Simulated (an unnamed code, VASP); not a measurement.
**MgAl2C2 (P-3m1): VASP beside the unnamed code**

Wanted: the spread between two codes on one cell, functional and k mesh. The cell is taken from a series of runs on this material, whose earlier steps may have relaxed, scaled, displaced or heated it; both programs get it as it stands.

Program: the unnamed code. Level of theory: plane waves, with VASP 6.6.1 beside it; HSE06. Results are calculated unless marked as measured.

## Step 1: Starting point

The structure is trigonal, space group P-3m1 (No. 164). The conventional cell has a = 3.347 Å, b = 3.347 Å, c = 5.705 Å, α = 90.00°, β = 90.00°, γ = 120.00°. Mg has 6 C at 2.51 Å and 6 Al at 2.79 Å nearest. Al has 4 C at 1.97 to 2.10 Å and 3 Al at 2.57 Å and 3 Mg at 2.79 Å nearest. C has 4 Al at 1.97 to 2.10 Å and 3 Mg at 2.51 Å nearest. Farther neighbours are not listed.

## Step 2: VASP: single point, HSE06

With cell and atoms fixed, the geometry can't cause a difference; cores, projectors, grids and the points listed under the comparison can.

Lines of VASP's logs that name or quote its potential files are left out.

The run reads the wave functions of an earlier VASP run, which isn't shown here.

File INCAR:

```
SYSTEM = MgAl2C2
PREC = Accurate
ENCUT = 520
EDIFF = 1E-06
NELM = 100
ISMEAR = -1
SIGMA = 0.01
LREAL = .FALSE.
ALGO = Normal
LHFCALC = .TRUE.
AEXX = 0.25
GGA = PE
HFSCREEN = 0.208
LASPH = .TRUE.
NBANDS = 52
PRECFOCK = Fast
LORBIT = 11
LWAVE = .FALSE.
LCHARG = .FALSE.
ISIF = 2
```

File POSCAR:

```
MgAl2C2
1.0
    6.6939577800     -0.0000000058      0.0000000000
   -3.3469788850      5.7971374829      0.0000000000
    0.0000000000      0.0000000000      5.7052764400
Mg Al C
4 8 8
Direct
    0.0000000000      0.0000000000      0.0000000000
    0.0000000000      0.5000000000      0.0000000000
    0.5000000000      0.0000000000      0.0000000000
    0.5000000000      0.5000000000      0.0000000000
    0.3333333333      0.1666666667      0.3516157117
    0.1666666667      0.3333333333      0.6483842883
    0.3333333333      0.6666666667      0.3516157117
    0.1666666667      0.8333333333      0.6483842883
    0.8333333333      0.1666666667      0.3516157117
    0.6666666667      0.3333333333      0.6483842883
    0.8333333333      0.6666666667      0.3516157117
    0.6666666667      0.8333333333      0.6483842883
    0.1666666667      0.3333333333      0.2801295912
    0.3333333333      0.1666666667      0.7198704088
    0.1666666667      0.8333333333      0.2801295912
    0.3333333333      0.6666666667      0.7198704088
    0.6666666667      0.3333333333      0.2801295912
    0.8333333333      0.1666666667      0.7198704088
    0.6666666667      0.8333333333      0.2801295912
    0.8333333333      0.6666666667      0.7198704088
```

File KPOINTS:

```
Automatic mesh
0
Gamma
1 1 2
0 0 0
```

PAW data sets: Mg, Al and C (PBE family, release 64).

Launch:

```bash
$ export OMP_NUM_THREADS=3
$ mpirun -np 1 vasp_std
```

Numbers of over 12 decimals in the logs are rounded to 6 here.

Log:

```text
[banner, memory and clock lines left out]
running    1 mpi-ranks, on    1 nodes
 distrk:  each k-point on    1 cores,    1 groups
 distr:  one band on    1 cores,    1 groups
 Offloading initialized ...    1 GPUs detected
 POSCAR found type information on POSCAR MgAlC
 POSCAR found :  3 types and      20 ions
|                                                                             |
|               ----> ADVICE to this user running VASP <----                  |
|                                                                             |
|     You have a (more or less) 'large supercell' and for larger cells it     |
|     might be more efficient to use real-space projection operators.         |
|     Therefore, try LREAL= Auto in the INCAR file.                           |
|     Mind: For very accurate calculation, you might also keep the            |
|     reciprocal projection scheme (i.e. LREAL=.FALSE.).                      |
|                                                                             |

 LDA part: xc-table for (Slater+PW92), standard interpolation
 found WAVECAR, reading the header
 POSCAR, INCAR and KPOINTS ok, starting setup
 FFT: planning ... GRIDC
 FFT: planning ... GRID_SOFT
 FFT: planning ... GRID
 reading WAVECAR
 the WAVECAR file was read successfully
 initial charge from wavefunction
 entering main loop
       N       E                     dE             d eps       ncg     rms          rms(c)
DAV:   1    -0.120162967938E+03   -0.12016E+03   -0.40611E+00   248   0.670E+00    0.235E+01
DAV:   2    -0.120187326418E+03   -0.24358E-01   -0.74725E-02   248   0.105E+00    0.158E+01
DAV:   3    -0.120182572550E+03    0.47539E-02   -0.21297E-03   228   0.193E-01    0.963E+00
DAV:   4    -0.120180664624E+03    0.19079E-02   -0.38848E-04   244   0.793E-02    0.572E+00
DAV:   5    -0.120180028961E+03    0.63566E-03   -0.18215E-04   228   0.507E-02    0.335E+00
DAV:   6    -0.120179817151E+03    0.21181E-03   -0.56962E-05   252   0.300E-02    0.193E+00
DAV:   7    -0.120179746043E+03    0.71108E-04   -0.18105E-05   244   0.176E-02    0.111E+00
DAV:   8    -0.120179722273E+03    0.23770E-04   -0.60346E-06   228   0.105E-02    0.643E-01
DAV:   9    -0.120179714478E+03    0.77945E-05   -0.17944E-06   140   0.614E-03    0.377E-01
DAV:  10    -0.120179712285E+03    0.21930E-05   -0.11168E-06   116   0.500E-03    0.215E-01
DAV:  11    -0.120179711797E+03    0.48780E-06   -0.36012E-07   116   0.282E-03
   1 F= -.12017971E+03 E0= -.12017971E+03  d E =-.396683E-11
```

OUTCAR, selected parts (step 2):

```text
ion  position               nearest neighbor table
   1  0.000  0.000  0.000-  13 2.51  20 2.51  19 2.51  14 2.51  15 2.51  18 2.51   6 2.79  11 2.79
                             5 2.79  12 2.79   8 2.79   9 2.79   4 3.35   4 3.35   2 3.35   2 3.35
   2  0.000  0.500  0.000-  15 2.51  18 2.51  17 2.51  16 2.51  13 2.51  20 2.51   8 2.79   9 2.79
                             7 2.79  10 2.79   6 2.79  11 2.79   3 3.35   3 3.35   1 3.35   1 3.35
   3  0.500  0.000  0.000-  16 2.51  17 2.51  15 2.51  18 2.51  14 2.51  19 2.51   7 2.79  10 2.79
                             9 2.79   8 2.79   5 2.79  12 2.79   2 3.35   2 3.35   4 3.35   4 3.35
   4  0.500  0.500  0.000-  14 2.51  19 2.51  13 2.51  20 2.51  16 2.51  17 2.51   5 2.79  12 2.79
                            11 2.79   6 2.79   7 2.79  10 2.79   1 3.35   1 3.35   3 3.35   3 3.35
   5  0.333  0.167  0.352-  15 1.97  13 1.97  17 1.97  14 2.10   8 2.57   6 2.57  10 2.57   4 2.79
                             1 2.79   3 2.79  11 3.35  11 3.35   7 3.35   7 3.35   9 3.35   9 3.35
   6  0.167  0.333  0.648-  16 1.97  14 1.97  18 1.97  13 2.10   7 2.57   5 2.57   9 2.57   1 2.79
                             4 2.79   2 2.79  12 3.35  12 3.35   8 3.35   8 3.35  10 3.35  10 3.35
   7  0.333  0.667  0.352-  13 1.97  15 1.97  19 1.97  16 2.10   6 2.57   8 2.57  12 2.57   3 2.79
                             2 2.79   4 2.79   9 3.35   9 3.35   5 3.35   5 3.35  11 3.35  11 3.35
   8  0.167  0.833  0.648-  14 1.97  16 1.97  20 1.97  15 2.10   5 2.57   7 2.57  11 2.57   2 2.79
                             3 2.79   1 2.79  10 3.35  10 3.35   6 3.35   6 3.35  12 3.35  12 3.35
   9  0.833  0.167  0.352-  19 1.97  17 1.97  13 1.97  18 2.10  12 2.57  10 2.57   6 2.57   2 2.79
                             3 2.79   1 2.79   7 3.35   7 3.35  11 3.35  11 3.35   5 3.35   5 3.35
  10  0.667  0.333  0.648-  20 1.97  18 1.97  14 1.97  17 2.10  11 2.57   9 2.57   5 2.57   3 2.79
                             2 2.79   4 2.79   8 3.35   8 3.35  12 3.35  12 3.35   6 3.35   6 3.35
  11  0.833  0.667  0.352-  17 1.97  19 1.97  15 1.97  20 2.10  10 2.57  12 2.57   8 2.57   1 2.79
                             4 2.79   2 2.79   5 3.35   5 3.35   9 3.35   9 3.35   7 3.35   7 3.35
  12  0.667  0.833  0.648-  18 1.97  20 1.97  16 1.97  19 2.10   9 2.57  11 2.57   7 2.57   4 2.79
                             1 2.79   3 2.79   6 3.35   6 3.35  10 3.35  10 3.35   8 3.35   8 3.35
  13  0.167  0.333  0.280-   7 1.97   5 1.97   9 1.97   6 2.10   1 2.51   4 2.51   2 2.51
  14  0.333  0.167  0.720-   8 1.97   6 1.97  10 1.97   5 2.10   4 2.51   1 2.51   3 2.51
  15  0.167  0.833  0.280-   5 1.97   7 1.97  11 1.97   8 2.10   2 2.51   3 2.51   1 2.51
  16  0.333  0.667  0.720-   6 1.97   8 1.97  12 1.97   7 2.10   3 2.51   2 2.51   4 2.51
  17  0.667  0.333  0.280-  11 1.97   9 1.97   5 1.97  10 2.10   3 2.51   2 2.51   4 2.51
  18  0.833  0.167  0.720-  12 1.97  10 1.97   6 1.97   9 2.10   2 2.51   3 2.51   1 2.51
  19  0.667  0.833  0.280-   9 1.97  11 1.97   7 1.97  12 2.10   4 2.51   1 2.51   3 2.51
  20  0.833  0.667  0.720-  10 1.97  12 1.97   8 1.97  11 2.10   1 2.51   4 2.51   2 2.51

  LATTYP: Found a hexagonal cell.
 ALAT       =     6.6939577800
 C/A-ratio  =     0.8523024237

 Subroutine GETGRP returns: Found 12 space group operations
 (whereof 12 operations were pure point group operations)

The static configuration has the point symmetry D_3d.

 Found      2 irreducible k-points:

   k-points           NKPTS =      2   k-points in BZ     NKDIM =      2   number of bands    NBANDS=     52

   dimension x,y,z NGX =    50 NGY =   50 NGZ =   42
   dimension x,y,z NGXF=   100 NGYF=  100 NGZF=   84

   ENCUT  =  520.0 eV  38.22 Ry    6.18 a.u.  12.45 12.45 10.61*2*pi/ulx,y,z

   NELECT =      64.0000    total number of electrons

 k-points in reciprocal lattice and weights: Automatic mesh
   0.00000000  0.00000000  0.00000000       0.500
   0.00000000  0.00000000  0.50000000       0.500

  exchange ACFDT corr.  =         0.00000000  see jH, gK, PRB 81, 115126

 average (electrostatic) potential at core
       1 -29.9282       2 -29.9282       3 -29.9282       4 -29.9282       5 -68.0416
       6 -68.0416       7 -68.0416       8 -68.0416       9 -68.0416      10 -68.0416
      11 -68.0416      12 -68.0416      13 -41.6992      14 -41.6992      15 -41.6992
      16 -41.6992      17 -41.6992      18 -41.6992      19 -41.6992      20 -41.6992

 E-fermi :   6.6330

 k-point     1 :       0.0000    0.0000    0.0000
  band No.  band energies     occupation
    ...
     28       5.3975      2.00000
     29       5.3975      2.00000
     30       6.2448      2.00000
     31       6.2448      2.00000
     32       6.3840      2.00000
     33       9.4298      0.00000
     34       9.4298      0.00000
     35       9.4298      0.00000
     36      11.3252      0.00000
     37      12.1846      0.00000
    ...

 k-point     2 :       0.0000    0.0000    0.5000
  band No.  band energies     occupation
    ...
     28       4.9936      2.00000
     29       5.3004      2.00000
     30       5.3004      2.00000
     31       6.0204      2.00000
     32       6.0204      2.00000
     33       9.4290      0.00000
     34       9.4290      0.00000
     35       9.4290      0.00000
     36      11.1032      0.00000
     37      11.1032      0.00000
    ...

  Total       12.6681099     12.6681099     -0.8437003     -0.0000000     -0.0000000     -0.0000000
  in kB       91.6746256     91.6746253     -6.1055600     -0.0000000     -0.0000000     -0.0000000
  external PRESSURE =      59.0812303 kB  Pullay stress =       0.0000000 kB

  energy-cutoff  :      520.00
  volume of cell :      221.40
      direct lattice vectors                 reciprocal lattice vectors
     6.693957780 -0.000000006  0.000000000     0.149388453  0.086249464 -0.000000000
    -3.346978885  5.797137483  0.000000000     0.000000000  0.172498928 -0.000000000
     0.000000000  0.000000000  5.705276440    -0.000000000 -0.000000000  0.175276345

 POSITION                                       TOTAL-FORCE (eV/Angst)
 -----------------------------------------------------------------------------------
      0.00000      0.00000      0.00000        -0.000000     -0.000000      0.000000
     -1.67349      2.89857      0.00000        -0.000000     -0.000000      0.000000
      3.34698     -0.00000      0.00000         0.000000     -0.000000      0.000000
      1.67349      2.89857      0.00000         0.000000      0.000000      0.000000
      1.67349      0.96619      2.00606        -0.000000      0.000000      0.010123
      0.00000      1.93238      3.69921         0.000000     -0.000000     -0.010123
      0.00000      3.86476      2.00606        -0.000000      0.000000      0.010123
     -1.67349      4.83095      3.69921         0.000000     -0.000000     -0.010123
      5.02047      0.96619      2.00606        -0.000000      0.000000      0.010123
      3.34698      1.93238      3.69921        -0.000000     -0.000000     -0.010123
      3.34698      3.86476      2.00606        -0.000000      0.000000      0.010123
      1.67349      4.83095      3.69921        -0.000000      0.000000     -0.010123
      0.00000      1.93238      1.59822        -0.000000      0.000000     -0.136193
      1.67349      0.96619      4.10706        -0.000000      0.000000      0.136193
     -1.67349      4.83095      1.59822         0.000000      0.000000     -0.136193
      0.00000      3.86476      4.10706         0.000000      0.000000      0.136193
      3.34698      1.93238      1.59822         0.000000      0.000000     -0.136193
      5.02047      0.96619      4.10706         0.000000      0.000000      0.136193
      1.67349      4.83095      1.59822         0.000000      0.000000     -0.136193
      3.34698      3.86476      4.10706         0.000000      0.000000      0.136193
 -----------------------------------------------------------------------------------
    total drift:                                0.000040     -0.000055      0.000005

  FREE ENERGIE OF THE ION-ELECTRON SYSTEM (eV)
  ---------------------------------------------------
  free  energy   TOTEN  =      -120.1797117972 eV

  energy  without entropy=     -120.1797117972  energy(sigma->0) =     -120.17971180

 total charge
# of ion       s       p       d       tot
------------------------------------------
    1        0.151   0.153   0.046   0.349
    2        0.151   0.153   0.046   0.349
    3        0.151   0.153   0.046   0.349
    4        0.151   0.153   0.046   0.349
    5        0.400   0.515   0.000   0.915
    6        0.400   0.515   0.000   0.915
    7        0.400   0.515   0.000   0.915
    8        0.400   0.515   0.000   0.915
    9        0.400   0.515   0.000   0.915
   10        0.400   0.515   0.000   0.915
   11        0.400   0.515   0.000   0.915
   12        0.400   0.515   0.000   0.915
   13        0.799   1.673   0.000   2.472
   14        0.799   1.673   0.000   2.472
   15        0.799   1.673   0.000   2.472
   16        0.799   1.673   0.000   2.472
   17        0.799   1.673   0.000   2.472
   18        0.799   1.673   0.000   2.472
   19        0.799   1.673   0.000   2.472
   20        0.799   1.673   0.000   2.472
--------------------------------------------------
tot         10.196  18.113   0.183  28.492
```

The run ends at a pressure of 5.91 GPa, with forces up to 0.14 eV/Å.

[end of part 1 of 2]

[Lines on the potential files, build, host, timing and source positions are cut from VASP's logs without a mark.]

[Logs are printed without paths, hosts, clocks, repeated set-up lines and the standing remarks that a program may print on its own settings, such as how far it seeks lower states.]

[Hosts, paths, dates, database ids (printed as entryN), source tags and the programs' standing remarks are cut or masked in the printed files.]

[VASP runs that did not converge can be left out without a line of their own.]
